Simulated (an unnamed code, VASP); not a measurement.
# ScCu in two plane-wave programs

Aim: how closely do two programs agree when they are given the same cell, functional and k mesh? The cell is taken from a series of runs on this material, whose earlier steps may have relaxed, scaled, displaced or heated it; both programs get it as it stands.

Program: the unnamed code. Level of theory: plane waves, with VASP 6.6.1 beside it; PBE. Results are calculated unless marked as measured.

## Step 1: The structure

The structure is cubic, space group Pm-3m (No. 221). The conventional cell has a = 3.256 Å, b = 3.256 Å, c = 3.256 Å, α = 90.00°, β = 90.00°, γ = 90.00°. Sc has 8 Cu at 2.82 Å nearest. Nearest to Cu lie 8 Sc at 2.82 Å. Farther neighbours are not listed.

Coordinates:

```cif
data_structure
_symmetry_space_group_name_H-M 'Pm-3m'
_symmetry_Int_Tables_number 221
_cell_length_a 3.2560
_cell_length_b 3.2560
_cell_length_c 3.2560
_cell_angle_alpha 90.000
_cell_angle_beta 90.000
_cell_angle_gamma 90.000
_cell_volume 34.52
loop_
_atom_site_label
_atom_site_type_symbol
_atom_site_symmetry_multiplicity
_atom_site_Wyckoff_symbol
_atom_site_fract_x
_atom_site_fract_y
_atom_site_fract_z
_atom_site_occupancy
Sc1 Sc 1 b 0.50000 0.50000 0.50000 1
Cu1 Cu 1 a 0.00000 0.00000 0.00000 1
```

## Step 2: VASP: single point, PBE

With cell and atoms fixed, the geometry can't cause a difference; cores, projectors, grids and the points listed under the comparison can.

Lines of VASP's logs that name or quote its potential files are left out.

Contents of INCAR:

```
PREC = Accurate
ENCUT = 520
EDIFF = 1E-7
ISMEAR = -1
SIGMA = 0.1
LREAL = False
LASPH = True
NELM = 150
ALGO = Normal
ISIF = 2
LWAVE = False
LCHARG = False
ISPIN = 2
MAGMOM = 0 0.655
LORBIT = 11
NUPDOWN = 0.655
LMAXMIX = 4
GGA = PE
NBANDS = 22
```

Contents of POSCAR:

```
ScCu
1.0
    3.2560000000      0.0000000000      0.0000000000
    0.0000000000      3.2560000000      0.0000000000
    0.0000000000      0.0000000000      3.2560000000
Sc Cu
1 1
Direct
    0.5000000000      0.5000000000      0.5000000000
    0.0000000000      0.0000000000      0.0000000000
```

Contents of KPOINTS:

```
Automatic mesh
0
Gamma
  7 7 7
```

Potentials, in the order of the species: Sc_sv and Cu (PBE family, release 64).

Started as:

```sh
mpirun -np 1 vasp_std > vasp.out
```

Numbers of over 12 decimals in the logs are rounded to 6 here.

Output:

```text
[banner, memory and clock lines left out]
POSCAR found type information on POSCAR ScCu
 POSCAR found :  2 types and       2 ions
 LDA part: xc-table for (Slater+PW92), standard interpolation
 POSCAR, INCAR and KPOINTS ok, starting setup
 FFT: planning ... GRIDC
 FFT: planning ... GRID_SOFT
 FFT: planning ... GRID
 WAVECAR not read
 entering main loop
N       E                     dE             d eps       ncg     rms          rms(c)
DAV:   1     0.202945999842E+03    0.20295E+03   -0.10625E+04  1848   0.131E+03
DAV:   2    -0.250614393259E+01   -0.20545E+03   -0.19764E+03  1760   0.335E+02
DAV:   3    -0.121726945083E+02   -0.96666E+01   -0.94204E+01  2074   0.931E+01
DAV:   4    -0.123477494482E+02   -0.17505E+00   -0.17498E+00  2238   0.132E+01
DAV:   5    -0.123503514275E+02   -0.26020E-02   -0.26019E-02  2246   0.143E+00    0.123E+01
DAV:   6    -0.122153174823E+02    0.13503E+00   -0.18185E+01  2126   0.826E+01    0.802E+00
DAV:   7    -0.105064333175E+02    0.17089E+01   -0.44684E+00  2176   0.376E+01    0.134E+00
DAV:   8    -0.104923256950E+02    0.14108E-01   -0.21390E-01  2784   0.455E+00    0.124E+00
DAV:   9    -0.104818123956E+02    0.10513E-01   -0.13842E-01  2378   0.729E+00    0.704E-01
DAV:  10    -0.104713847818E+02    0.10428E-01   -0.22745E-02  2464   0.281E+00    0.117E-01
DAV:  11    -0.104715106580E+02   -0.12588E-03   -0.11944E-03  3046   0.529E-01    0.591E-02
DAV:  12    -0.104714598963E+02    0.50762E-04   -0.11548E-04  2732   0.175E-01    0.217E-02
DAV:  13    -0.104714541689E+02    0.57274E-05   -0.16940E-05  2874   0.650E-02    0.706E-03
DAV:  14    -0.104714531843E+02    0.98458E-06   -0.42177E-06  3088   0.289E-02    0.379E-03
DAV:  15    -0.104714530696E+02    0.11473E-06   -0.19388E-07  1348   0.699E-03    0.221E-03
DAV:  16    -0.104714530544E+02    0.15141E-07   -0.59990E-08  1026   0.326E-03
   1 F= -.10471453E+02 E0= -.10442868E+02  d E =-.571695E-01  mag=     0.6550
```

OUTCAR, selected parts (step 2):

```text
 ion  position               nearest neighbor table
   1  0.500  0.500  0.500-   2 2.82   2 2.82   2 2.82   2 2.82   2 2.82   2 2.82   2 2.82   2 2.82

   2  0.000  0.000  0.000-   1 2.82   1 2.82   1 2.82   1 2.82   1 2.82   1 2.82   1 2.82   1 2.82

The overall configuration has the point symmetry O_h .

----------------------------------------------------------------------------------------

  volume of cell :      34.5186

  direct lattice vectors                    reciprocal lattice vectors
     3.256000000  0.000000000  0.000000000     0.307125307  0.000000000  0.000000000
     0.000000000  3.256000000  0.000000000     0.000000000  0.307125307  0.000000000
     0.000000000  0.000000000  3.256000000     0.000000000  0.000000000  0.307125307

 Following reciprocal coordinates:
            Coordinates               Weight
  0.000000  0.000000  0.000000      1.000000
  0.142857  0.000000  0.000000      6.000000
  0.285714  0.000000  0.000000      6.000000
  0.428571  0.000000  0.000000      6.000000
  0.142857  0.142857  0.000000     12.000000
  0.285714  0.142857  0.000000     24.000000
  0.428571  0.142857  0.000000     24.000000
  0.285714  0.285714  0.000000     12.000000
  0.428571  0.285714  0.000000     24.000000
  0.428571  0.428571  0.000000     12.000000
  0.142857  0.142857  0.142857      8.000000
  0.285714  0.142857  0.142857     24.000000
  0.428571  0.142857  0.142857     24.000000
  0.285714  0.285714  0.142857     24.000000
  0.428571  0.285714  0.142857     48.000000
  0.428571  0.428571  0.142857     24.000000
[...]
3     -22.5310      1.00000
      4     -22.5278      1.00000
      5       0.3977      1.00000
      6       2.0846      1.00000
      7       2.1525      1.00000
      8       2.3940      1.00000
      9       2.4211      1.00000
     10       2.5118      1.00000
     11       5.6855      0.01631
     12       6.3081      0.00003
     13       7.3592      0.00000
     14       7.4617      0.00000
     15       8.3323      0.00000
     16      10.7136      0.00000
     17      13.4913      0.00000
     18      13.7495      0.00000
     19      18.8520      0.00000
     20      19.5195      0.00000
     21      21.0815      0.00000
     22      21.1580      0.00000

 k-point    13 :       0.4286    0.1429    0.1429
  band No.  band energies     occupation
      1     -43.9538      1.00000
      2     -22.7098      1.00000
      3     -22.5231      1.00000
      4     -22.5207      1.00000
      5       1.3811      1.00000
      6       2.0875      1.00000
      7       2.1816      1.00000
      8       2.3376      1.00000
      9       2.4754      1.00000
     10       2.8857      1.00000
     11       4.1936      0.99998
     12       6.4444      0.00001
     13       6.7709      0.00000
     14       7.7196      0.00000
     15       8.4641      0.00000
     16      10.0189      0.00000
     17      14.6480      0.00000
     18      15.0218      0.00000
     19      17.2616      0.00000
     20      17.6603      0.00000
     21      20.8655      0.00000
     22      21.0109      0.00000

 k-point    14 :       0.2857    0.2857    0.1429
  band No.  band energies     occupation
      1     -43.9522      1.00000
      2     -22.6261      1.00000
      3     -22.6189      1.00000
      4     -22.5200      1.00000
      5       1.0690      1.00000
      6       2.0770      1.00000
      7       2.3128      1.00000
      8       2.3792      1.00000
      9       2.3842      1.00000
     10       2.4599      1.00000
     11       5.8097      0.00476
     12       6.0330      0.00051
     13       7.1992      0.00000
     14       7.6511      0.00000
     15       8.0871      0.00000
     16      10.9838      0.00000
     17      12.1947      0.00000
     18      14.3479      0.00000
     19      16.8685      0.00000
     20      19.7444      0.00000
     21      19.9877      0.00000
     22      21.2721      0.00000

 k-point    15 :       0.4286    0.2857    0.1429
  band No.  band energies     occupation
      1     -43.9452      1.00000
      2     -22.6960      1.00000
      3     -22.6129      1.00000
      4     -22.5126      1.00000
      5       1.6348      1.00000
      6       1.9392      1.00000
      7       2.2658      1.00000
      8       2.3305      1.00000
      9       2.4611      1.00000
     10       3.1312      1.00000
     11       4.7071      0.99661
     12       6.1143      0.00023
     13       7.0392      0.00000
     14       8.1488      0.00000
     15       8.3207      0.00000
     16      10.1293      0.00000
     17      12.7665      0.00000
     18      14.8980      0.00000
     19      15.2937      0.00000
     20      18.1059      0.00000
     21      19.7038      0.00000
     22      22.4369      0.00000

------------------------ aborting loop because EDIFF is reached ----------------------------------------

  FORCE on cell =-STRESS in cart. coord.  units (eV):
  Direction    XX          YY          ZZ          XY          YZ          ZX
  --------------------------------------------------------------------------------------
  augment   123.66463   123.66463   123.66463     0.00000    -0.00000     0.00000
  -------------------------------------------------------------------------------------
  Total        0.2280030      0.2280030      0.2280030      0.0000000     -0.0000000     -0.0000000
  in kB       10.5827352     10.5827352     10.5827352      0.0000000     -0.0000000     -0.0000000
  external PRESSURE =      10.5827352 kB  Pullay stress =       0.0000000 kB

 VOLUME and BASIS-vectors are now :
 -----------------------------------------------------------------------------
  energy-cutoff  :      520.00
  volume of cell :       34.52
      direct lattice vectors                 reciprocal lattice vectors
     3.256000000  0.000000000  0.000000000     0.307125307  0.000000000  0.000000000
     0.000000000  3.256000000  0.000000000     0.000000000  0.307125307  0.000000000
     0.000000000  0.000000000  3.256000000     0.000000000  0.000000000  0.307125307

 POSITION                                       TOTAL-FORCE (eV/Angst)
 -----------------------------------------------------------------------------------
      1.62800      1.62800      1.62800         0.000000      0.000000      0.000000
      0.00000      0.00000      0.00000         0.000000      0.000000      0.000000
 -----------------------------------------------------------------------------------
    total drift:                                0.000000      0.000000     -0.000000

  FREE ENERGIE OF THE ION-ELECTRON SYSTEM (eV)
  ---------------------------------------------------
  free  energy   TOTEN  =       -10.4714530544 eV

  energy  without entropy=      -10.4142835690  energy(sigma->0) =      -10.44286831

 total charge
# of ion       s       p       d       tot
------------------------------------------
    1        2.247   6.146   1.013   9.407
    2        0.533   0.334   9.102   9.969
--------------------------------------------------
tot          2.780   6.480  10.115  19.376

 magnetization (x)
# of ion       s       p       d       tot
------------------------------------------
    1        0.013   0.035   0.257   0.305
    2        0.003   0.061   0.044   0.108
--------------------------------------------------
tot          0.016   0.096   0.301   0.413

[... 5 further parts left out ...]
```

The run ends at a pressure of 1.06 GPa.

## Step 3: unnamed code: single point, PBE

The unnamed code runs on its default PAW (the set named soft_2) files.

The same cell, functional, mesh and smearing now go to the unnamed code.

Contents of input.yaml:

```yaml
crystal:
  lattice:
    - [3.256, 0.0, 0.0]
    - [0.0, 3.256, 0.0]
    - [0.0, 0.0, 3.256]
  atoms:
    - { symbol: Sc, position: [0.5, 0.5, 0.5] }
    - { symbol: Cu, position: [0.0, 0.0, 0.0], spin: 0.655 }
magnetization:
  spin_polarized: true
  initial_magnetization: 0.655
  spin_locking: { lock_magnetization: hard }
kpoints:
  mp_grid: { grid: [7, 7, 7] }
hamiltonian:
  xc: pbe
scf:
  occupations: { method: fermi_dirac, width: 0.1 }
  max_iter: 120
  convergence: { dr2_threshold: 1.0e-08 }
basis:
  ecutwfc: 420.0
```

Started as:

```sh
dft run input.yaml --threads 1 --pin off --max-ram 2048MiB --backend cpu --events-out ev --progress --plain --runs-dir out
```

Output:

```text
Engine: dft, x86_64-unknown-linux-gnu
Pseudopotentials: kind: paw
Pseudopotential: Sc, paw, valence charge 11, recommended cutoff 420 eV (normal), Sc.paw
Pseudopotential: Cu, paw, valence charge 19, recommended cutoff 420 eV (normal), Cu.paw
Functional definition: PBE
  parameter kappa = 0.804
  parameter beta = 0.066725
  exchange = pbe_x(kappa = kappa, mu = beta*pi^2/3)
  correlation = pbe_c(beta = beta)
Crystal: 2 atoms, lattice volume = 34.519 Å³
Basis set: ecut = 420 eV, 691 PW (Γ)
Bands: 20, of which v1, the nominal top of the filled ones, is band 15 counted from 1 (14 counted from 0)
Symmetry: 48 space group operations
Space group: Pm-3m (ITA 221), of the structure as read, at distance tolerance 3.3e-5 Å
Magnetic group: BNS 221.92 (UNI 1594), of the structure as read, at distance tolerance 3.3e-5 Å
k-points: 20 of 343
Non-local potential: Sc, projectors of the file, l = 0: 3, l = 1: 2, l = 2: 3, l = 3: 1
Non-local potential: Cu, projectors of the file, l = 0: 3, l = 1: 2, l = 2: 3, l = 3: 1
PAW form: soft (Blöchl's): semilocal exchange-correlation on the pseudo side does not see the compensation charge
PAW one-centre angular grid: Sc, 590 points (default); XC on 64 Gauss nodes
PAW one-centre angular grid: Cu, 590 points (default); XC on 64 Gauss nodes
Initial density: superposition of atomic densities (chi_scale 0.1, normalization cell)
Starting moments: Σ|m| = 0.655 μB on 1 of 2 sites
Initial wavefunctions: pseudopotential atomic-orbital guess
Functional: x = pbe(κ = 0.804, μ = 0.219515), c = pbe(β = 0.066725)
SCF iter   1: F=—  HF=-8764.077301 eV  |F-HF|=—  |Δ(HF+E_count)|=         —  Δρ=1.90e-1 (↑1.90e-1 ↓1.85e-1)  dr2=3.73e1  dr2_m=9.88e-3  M=0.655 μB ∫|m|=0.657 μB  β_m=0.30  ethr=3.10e-3  ⟨swp⟩=3.6  Hψ=2929  notcnv=0
preconditioner: auto → none  [metal: Δε(μ)=0.045 eV  Ē_g=4.055 eV  σ=0.100 eV  W_gap=0.11  n_scr=6 (ndim 8)  ℏωp=23.6 eV  f_vac=0.000  D(μ)=3.57/eV (n_scr^D=56)  sad-step TF]
SCF iter   2: F=—  HF=-8763.418115 eV  |F-HF|=—  |Δ(HF+E_count)|=   6.59e-1  Δρ=1.28e-1 (↑4.06e-2 ↓1.28e-1)  dr2=5.43e0  dr2_m=6.75e-1  M=0.655 μB ∫|m|=0.655 μB  β_m=0.25  ethr=3.10e-3  ⟨swp⟩=3.0  Hψ=2309  notcnv=0
SCF iter   3: F=—  HF=-8761.679246 eV  |F-HF|=—  |Δ(HF+E_count)|=    1.74e0  Δρ=5.70e-2 (↑1.74e-2 ↓5.70e-2)  dr2=5.92e-1  dr2_m=3.67e-1  M=0.655 μB ∫|m|=0.655 μB  β_m=0.45  ethr=3.10e-3  ⟨swp⟩=2.0  Hψ=1920  notcnv=0
SCF iter   4: F=—  HF=-8761.568088 eV  |F-HF|=—  |Δ(HF+E_count)|=   1.11e-1  Δρ=3.66e-2 (↑3.66e-2 ↓9.82e-3)  dr2=7.07e-1  dr2_m=5.91e-2  M=0.655 μB ∫|m|=0.655 μB  β_m=0.48  ethr=1.97e-3  ⟨swp⟩=3.0  Hψ=1881  notcnv=0
SCF iter   5: F=—  HF=-8761.496798 eV  |F-HF|=—  |Δ(HF+E_count)|=   7.13e-2  Δρ=7.46e-3 (↑7.46e-3 ↓5.76e-3)  dr2=1.16e-2  dr2_m=1.16e-2  M=0.655 μB ∫|m|=0.655 μB  β_m=0.48  ethr=1.97e-3  ⟨swp⟩=2.2  Hψ=1266  notcnv=0
SCF iter   6: F=—  HF=-8761.496810 eV  |F-HF|=—  |Δ(HF+E_count)|=   1.13e-5  Δρ=4.39e-3 (↑1.63e-3 ↓4.39e-3)  dr2=9.48e-3  dr2_m=8.52e-4  M=0.655 μB ∫|m|=0.655 μB  β_m=0.64  ethr=3.85e-5  ⟨swp⟩=2.2  Hψ=1504  notcnv=0
SCF iter   7: F=—  HF=-8761.495649 eV  |F-HF|=—  |Δ(HF+E_count)|=   1.16e-3  Δρ=1.22e-3 (↑3.37e-4 ↓1.22e-3)  dr2=4.44e-4  dr2_m=1.71e-4  M=0.655 μB ∫|m|=0.655 μB  β_m=0.82  ethr=3.16e-5  ⟨swp⟩=1.5  Hψ=895  notcnv=0
SCF iter   8: F=—  HF=-8761.495623 eV  |F-HF|=—  |Δ(HF+E_count)|=   2.64e-5  Δρ=2.19e-4 (↑2.19e-4 ↓1.01e-4)  dr2=2.02e-5  dr2_m=1.14e-6  M=0.655 μB ∫|m|=0.655 μB  β_m=0.91  ethr=1.48e-6  ⟨swp⟩=1.7  Hψ=983  notcnv=0
SCF iter   9: F=—  HF=-8761.495617 eV  |F-HF|=—  |Δ(HF+E_count)|=   5.40e-6  Δρ=2.30e-4 (↑1.24e-4 ↓2.30e-4)  dr2=3.72e-5  dr2_m=9.03e-7  M=0.655 μB ∫|m|=0.655 μB  β_m=0.91  ethr=6.73e-8  ⟨swp⟩=1.4  Hψ=892  notcnv=0
SCF iter  10: F=—  HF=-8761.495617 eV  |F-HF|=—  |Δ(HF+E_count)|=   6.12e-7  Δρ=4.72e-5 (↑3.19e-5 ↓4.72e-5)  dr2=1.87e-6  dr2_m=2.01e-8  M=0.655 μB ∫|m|=0.655 μB  β_m=0.95  ethr=6.73e-8  ⟨swp⟩=1.7  Hψ=928  notcnv=0
SCF iter  11: F=—  HF=-8761.495615 eV  |F-HF|=—  |Δ(HF+E_count)|=   1.60e-6  Δρ=1.81e-6 (↑1.16e-6 ↓1.81e-6)  dr2=1.34e-9  dr2_m=2.58e-10  M=0.655 μB ∫|m|=0.655 μB  β_m=0.98  ethr=3.33e-11  ⟨swp⟩=2.0  Hψ=2211  notcnv=0
SCF iter  12: F=-8761.495615 eV  HF=-8761.495615 eV  |F-HF|=8.79e-10  |Δ(HF+E_count)|=  2.18e-11  Δρ=9.36e-7 (↑6.68e-7 ↓9.36e-7)  dr2=5.47e-10  dr2_m=8.69e-12  M=0.655 μB ∫|m|=0.655 μB  ethr=4.47e-12  ⟨swp⟩=2.5  Hψ=1605  notcnv=0
SCF 1 converged in 12 iterations: F = -8761.495615 eV  dr2 = 5.47e-10
  greatest PAW one-centre occupation: 1.000 electrons in one spin orbital (limit 2), on the Cu atom at site 1 (counted from 0), in its partial waves of l = 0
SCF converged after 12 iterations
Stability checked in part: among states of this total moment the steps that led to this state did not find it unstable. No probe was made; neither looks for a lower state of another moment (fixed_total_moment; see scf.lower_state_search)
Magnetization: 0.6550 μB (15.3275 up, 14.6725 down)
Absolute magnetization: 0.6566 μB (∫|ρ↑−ρ↓|, with the PAW one-centre terms)
Spin contamination: 0.0009 ħ² per cell (⟨S²⟩ above its minimum at these occupations)
Per-site moments (μB) at R_I (Å): [(0.271922, 1.163159), (0.129490, 1.163159)]
Free energy (F): -8761.495615 eV
Harris-Foulkes:  -8761.495615 eV  (|F-HF|=8.79e-10)
Internal energy: -8761.439346 eV  (E = F + TS)
E sigma→0 (E₀):  -8761.467480 eV
Entropy (-TS):   -0.056270 eV (-28.135 meV/atom)
Fermi energy:    12.612568 (↑ 12.831250, ↓ 12.393886) eV
--- Per-component energies (eV) ---
  E_band       = -579.057256
  E_kinetic    = 561.131578
  E_local      = -5630.420560  (includes V_loc(G=0)·N_el)
  E_nonlocal   = 467.594660
  E_hartree    = 2414.754673
  E_xc         = -194.476614
  E_vxc        = -245.469420  (∫ρ·V_xc dr)
  E_paw        = -2614.740209  (= ΣΔE_a)
  E_vpaw       = -561.401022  (= ΣTr[D̂ρ^β])
  E_aug_tail   = 0.000244  (compensation charges beyond the density's cutoff)
  E_ewald      = -3765.283118
  E_smearing   = -0.056270  (= −TS)
  E_closure    = -0.000000  (closes the sum)
  Σ components = -8761.495615   (vs F -8761.495615, Δ=0.00e0)
```

Wall time 2.2 s (1 thread of Intel Xeon Platinum 8259CL at 2.50GHz (Skylake/Cascade Lake), shared host); peak memory 0.34 GiB.

In the SCF lines HF is the Harris–Foulkes energy and dr2 the Hartree energy of the density residual, in eV; the loop may stop once dr2 is under the threshold and the program's other checks hold. Hψ counts applications of the Hamiltonian.

## Step 4: Differences

Known differences besides the potentials themselves: the data sets hold 30 valence electrons in the unnamed code (on its default PAW (the set named soft_2) files) and 22 in VASP; the cutoff is 420 eV in the unnamed code and 520 eV in VASP; site moments are counted in spheres of each program's own size. Total energies have different zeros and are not compared.

The two programs side by side:

```
                             quantity  unnamed  VASP  difference
total moment, fixed by the input (μB)    0.66  0.66        0.00
                   moment on Sc1 (μB)    0.27  0.30       -0.03
                   moment on Cu2 (μB)    0.13  0.11       +0.02
```

## Step 5: Outcome

- difference in moment on Sc1 (single point, PBE): -0.033 μB

What this shows: The difference in moment on Sc1 is -0.033 μB (single point, PBE). The data sets hold unlike numbers of valence electrons (30 in the unnamed code and 22 in VASP), so part of the differences may come from the potentials. Such differences can come from data sets, numerical settings and the points named under the comparisons, not from the functional's error against experiment.

[Lines on the potential files, build, host, timing and source positions are cut from VASP's logs without a mark.]

[Logs are printed without paths, hosts, clocks, repeated set-up lines and the standing remarks that a program may print on its own settings, such as how far it seeks lower states.]

[Hosts, paths, dates, database ids (printed as entryN), source tags and the programs' standing remarks are cut or masked in the printed files.]

[VASP runs that did not converge can be left out without a line of their own.]
